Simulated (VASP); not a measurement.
# Y3Ga (Pm-3m) in VASP: settings compared, part 2 of 2

VASP 6.6.1.

## (4) Single point, PBEsol

The input, INCAR:

```
PREC = Accurate
ENCUT = 500
EDIFF = 1E-6
ISMEAR = -1
SIGMA = 0.1
LREAL = False
LASPH = True
NELM = 120
ALGO = Normal
ISIF = 2
LWAVE = False
LCHARG = True
GGA = PS
LELF = True
LVHAR = True
NBANDS = 31
GGA_COMPAT = False
```

The input, KPOINTS:

```
Automatic mesh
0
Gamma
  6 6 6
```

The input, POSCAR:

```
Y3Ga
1.0
    4.7570770000      0.0000000000      0.0000000000
    0.0000000000      4.7570770000      0.0000000000
    0.0000000000      0.0000000000      4.7570770000
Y Ga
3 1
Direct
    0.5000000000      0.0000000000      0.5000000000
    0.0000000000      0.5000000000      0.5000000000
    0.5000000000      0.5000000000      0.0000000000
    0.0000000000      0.0000000000      0.0000000000
```

Potentials or basis: VASP PAW PBE potentials, release 64 (Y_sv, Ga_d).

Started as:

```console
$ cat potpaw_PBE.64/Y_sv/POTCAR potpaw_PBE.64/Ga_d/POTCAR > POTCAR
$ mpirun -np 1 vasp_std > vasp.out
```

OUTCAR:

```text
PREC = Accurate
   ENCUT = 500
   EDIFF = 1E-6
   ISMEAR = -1
   LREAL = False
   LASPH = True
   NELM = 120
   ISIF = 2
   GGA = PS

 ion  position               nearest neighbor table
   1  0.500  0.000  0.500-   2 3.36   3 3.36   4 3.36   3 3.36   4 3.36   2 3.36   3 3.36   3 3.36
                             2 3.36   4 3.36   4 3.36   2 3.36
   2  0.000  0.500  0.500-   1 3.36   3 3.36   4 3.36   3 3.36   4 3.36   1 3.36   4 3.36   4 3.36
                             1 3.36   3 3.36   3 3.36   1 3.36
   3  0.500  0.500  0.000-   1 3.36   2 3.36   4 3.36   1 3.36   2 3.36   1 3.36   4 3.36   1 3.36
                             2 3.36   4 3.36   2 3.36   4 3.36
   4  0.000  0.000  0.000-   1 3.36   2 3.36   3 3.36   1 3.36   2 3.36   2 3.36   3 3.36   2 3.36
                             1 3.36   3 3.36   1 3.36   3 3.36

  LATTYP: Found a simple cubic cell.
 ALAT       =     4.7570770000

  Lattice vectors:

 A1 = (   4.7570770000,   0.0000000000,   0.0000000000)
 A2 = (   0.0000000000,   4.7570770000,   0.0000000000)
 A3 = (   0.0000000000,   0.0000000000,   4.7570770000)

Analysis of symmetry for initial positions (statically):
=====================================================================
 Subroutine PRICEL returns:
 Original cell was already a primitive cell.

 Routine SETGRP: Setting up the symmetry group for a
 simple cubic supercell.

 Subroutine GETGRP returns: Found 48 space group operations
 (whereof 48 operations were pure point group operations)
 out of a pool of 48 trial point group operations.

The static configuration has the point symmetry O_h .

Analysis of symmetry for dynamics (positions and initial velocities):
=====================================================================
 Subroutine PRICEL returns:
 Original cell was already a primitive cell.

 Routine SETGRP: Setting up the symmetry group for a
 simple cubic supercell.

 Subroutine GETGRP returns: Found 48 space group operations
 (whereof 48 operations were pure point group operations)
 out of a pool of 48 trial point group operations.

The dynamic configuration has the point symmetry O_h .

 Subroutine INISYM returns: Found 48 space group operations
 (whereof 48 operations are pure point group operations),
 and found     1 'primitive' translations

----------------------------------------------------------------------------------------

                                     Primitive cell

  volume of cell :     107.6516

  direct lattice vectors                    reciprocal lattice vectors
     4.757077000  0.000000000  0.000000000     0.210213120  0.000000000  0.000000000
     0.000000000  4.757077000  0.000000000     0.000000000  0.210213120  0.000000000
     0.000000000  0.000000000  4.757077000     0.000000000  0.000000000  0.210213120

  length of vectors
     4.757077000  4.757077000  4.757077000     0.210213120  0.210213120  0.210213120

  position of ions in fractional coordinates (direct lattice)
     0.500000000  0.000000000  0.500000000
     0.000000000  0.500000000  0.500000000
     0.500000000  0.500000000  0.000000000
     0.000000000  0.000000000  0.000000000

  ion indices of the primitive-cell ions
   primitive index   ion index
                 1           1
                 2           2
                 3           3
[... 25 lines left out ...]

 Found     20 irreducible k-points:

 Following reciprocal coordinates:
            Coordinates               Weight
  0.000000  0.000000  0.000000      1.000000
  0.166667  0.000000  0.000000      6.000000
  0.333333  0.000000  0.000000      6.000000
  0.500000  0.000000  0.000000      3.000000
  0.166667  0.166667  0.000000     12.000000
  0.333333  0.166667  0.000000     24.000000
[... 12 lines left out ...]
  0.500000  0.500000  0.333333      6.000000
  0.500000  0.500000  0.500000      1.000000
   k-points           NKPTS =     20   k-points in BZ     NKDIM =     20   number of bands    NBANDS=     31
   number of dos      NEDOS =    301   number of ions     NIONS =      4
   total plane-waves  NPLWV =  46656
   dimension x,y,z NGX =    36 NGY =   36 NGZ =   36
   dimension x,y,z NGXF=    72 NGYF=   72 NGZF=   72
   ions per type =               3   1
   NGX,Y,Z   is equivalent  to a cutoff of  12.58, 12.58, 12.58 a.u.
   NGXF,Y,Z  is equivalent  to a cutoff of  25.16, 25.16, 25.16 a.u.
 SYSTEM =  unknown system
   PREC   = accura    normal or accurate (medium, high low for compatibility)
   ISTART =      0    job   : 0-new  1-cont  2-samecut
   ICHARG =      2    charge: 1-file 2-atom 10-const
   ISPIN  =      1    spin polarized calculation?
   LNONCOLLINEAR =      F non collinear calculations
   LSORBIT =      F    spin-orbit coupling
   LASPH  =      T    aspherical Exc in radial PAW
   ENCUT  =  500.0 eV  36.75 Ry    6.06 a.u.   8.67  8.67  8.67*2*pi/ulx,y,z
   NELM   =    120;   NELMIN=  2; NELMDL= -5     # of ELM steps
   EDIFF  = 0.1E-05   stopping-criterion for ELM
   LREAL  =      F    real-space projection
   EDIFFG = 0.1E-04   stopping-criterion for IOM
   NSW    =      0    number of steps for IOM
   IBRION =     -1    ionic relax: 0-MD 1-quasi-New 2-CG
   NFREE  =      0    steps in history (QN), initial steepest desc. (CG)
   ISIF   =      2    stress and relaxation
   ISYM   =      2    0-nonsym 1-usesym 2-fastsym
   POTIM  = 0.5000    time-step for ionic-motion
   TEBEG  =    0.0;   TEEND  =   0.0 temperature during run
   PSTRESS=    0.0 pullay stress
   NELECT =      46.0000    total number of electrons
   NUPDOWN=      -1.0000    fix difference up-down
   EMIN   =  10.00;   EMAX   =-10.00  energy-range for DOS
   EFERMI =   0.00;   METHOD = LEGACY
   ISMEAR =    -1;   SIGMA  =   0.10  broadening in eV -4-tet -1-fermi 0-gaus
   EFERMI_NEDOS =   21; number of points for ismear=-14 and -15
   IALGO  =     38    algorithm
   IMIX   =      4    mixing-type and parameters
     AMIX     =   0.40;   BMIX     =  1.00
     AMIX_MAG =   1.60;   BMIX_MAG =  1.00
  volume/ion in A,a.u.               =      26.91       181.62
  Fermi-wavevector in a.u.,A,eV,Ry     =   1.233069  2.330162 20.687091  1.520458
  Thomas-Fermi vector in A             =   2.367814
   LORBIT       =      0    0 simple, 1 ext, 2 COOP (PROOUT), +10 PAW based schemes
   GGA     = PS    functional components
   LHFCALC =     F    Hartree Fock is set to
   AEXX    =    0.0000 exact exchange contribution
   IVDW    =     0    specifies the selected vdW correction
   LEPSILON=     F    determine dielectric tensor
   LRPA    =     F    only Hartree local field effects (RPA)
 non-spin polarized calculation
  energy-cutoff  :      500.00
  volume of cell :      107.65
 maximum number of plane-waves:      2800
 NGX is ok and might be reduce to    36
   NGX = 17   NGY = 17   NGZ = 17

 number of electron      45.9999998 magnetization

 Free energy of the ion-electron system (eV)
  ---------------------------------------------------
  ext. energy  EPLUGINS =         0.00000000
  ---------------------------------------------------
  free energy    TOTEN  =       -24.91946123 eV

  energy without entropy =      -24.75389326  energy(sigma->0) =      -24.83667725

 E-fermi :   3.6901     XC(G=0): -10.1550

 val. band max:        3.6900997862   @ k =   0.3333   0.0000   0.0000
 cond. band min:       3.6995930090   @ k =   0.3333   0.3333   0.0000
 fundamental gap:      0.0094932228
 Fermi energy:         3.6901455917

 k-point     1 :       0.0000    0.0000    0.0000
  band No.  band energies     occupation
      1     -38.8344      2.00000
      2     -38.6914      2.00000
      3     -38.6914      2.00000
      4     -19.1574      2.00000
      5     -19.1574      2.00000
      6     -19.1574      2.00000
[... 669 lines left out ...]
     30       6.5188      0.00000
     31       6.5188      0.00000

------------------------ aborting loop because EDIFF is reached ----------------------------------------

  FORCE on cell =-STRESS in cart. coord.  units (eV):
  Direction    XX          YY          ZZ          XY          YZ          ZX
  --------------------------------------------------------------------------------------
  -------------------------------------------------------------------------------------
  Total       -1.9093684     -1.9093684     -1.9093684      0.0000000     -0.0000000      0.0000000
  in kB      -28.4171009    -28.4171009    -28.4171009      0.0000000     -0.0000000      0.0000000
  external PRESSURE =     -28.4171009 kB  Pullay stress =       0.0000000 kB

 VOLUME and BASIS-vectors are now :
 -----------------------------------------------------------------------------
  energy-cutoff  :      500.00
  volume of cell :      107.65
      direct lattice vectors                 reciprocal lattice vectors
     4.757077000  0.000000000  0.000000000     0.210213120  0.000000000  0.000000000
     0.000000000  4.757077000  0.000000000     0.000000000  0.210213120  0.000000000
     0.000000000  0.000000000  4.757077000     0.000000000  0.000000000  0.210213120

 POSITION                                       TOTAL-FORCE (eV/Angst)
 -----------------------------------------------------------------------------------
      2.37854      0.00000      2.37854         0.000000      0.000000      0.000000
      0.00000      2.37854      2.37854         0.000000      0.000000      0.000000
      2.37854      2.37854      0.00000         0.000000      0.000000      0.000000
      0.00000      0.00000      0.00000         0.000000      0.000000      0.000000
 -----------------------------------------------------------------------------------
    total drift:                                0.000000      0.000000      0.000000

  FREE ENERGIE OF THE ION-ELECTRON SYSTEM (eV)
  ---------------------------------------------------
  free  energy   TOTEN  =       -24.9194612286 eV

  energy  without entropy=      -24.7538932631  energy(sigma->0) =      -24.83667725
```

Run time: 62 s. Hardware: 1 thread of AMD EPYC 7R13 (Zen 3), shared host; peak memory 0.21 GiB.

Results:

| Property | Result |
| --- | --- |
| Free energy | -24.9195 eV |
| Pressure | -2.8 GPa |
| Band gap on the k mesh | zero (bands 23 and 24 overlap by 0.96 eV) |

Caveat: the PAW data sets were made with another functional, which shifts forces and pressure a little.

## (5) Overview

```csv
level,potentials or basis,gap on the mesh (eV),pressure (GPa)
BLYP,"VASP PAW PBE potentials, release 64 (Y_sv, Ga_d)",none,1.6
LDA,"VASP PAW LDA potentials, release 64 (Y_sv, Ga_d)",none,-4.8
PBEsol,"VASP PAW PBE potentials, release 64 (Y_sv, Ga_d)",none,-2.8
```

Alike in all rows: task single point; no spin polarisation; cell as given; k mesh 6 × 6 × 6; cutoff (eV) 500; smearing fermi-dirac 0.1 eV.

Caveats: the PAW data sets were made with another functional, which shifts forces and pressure a little (at least some runs); the cell stands under tension (at least some runs).

Total energies depend on the potentials used, so only differences within one code and one set of settings carry meaning.
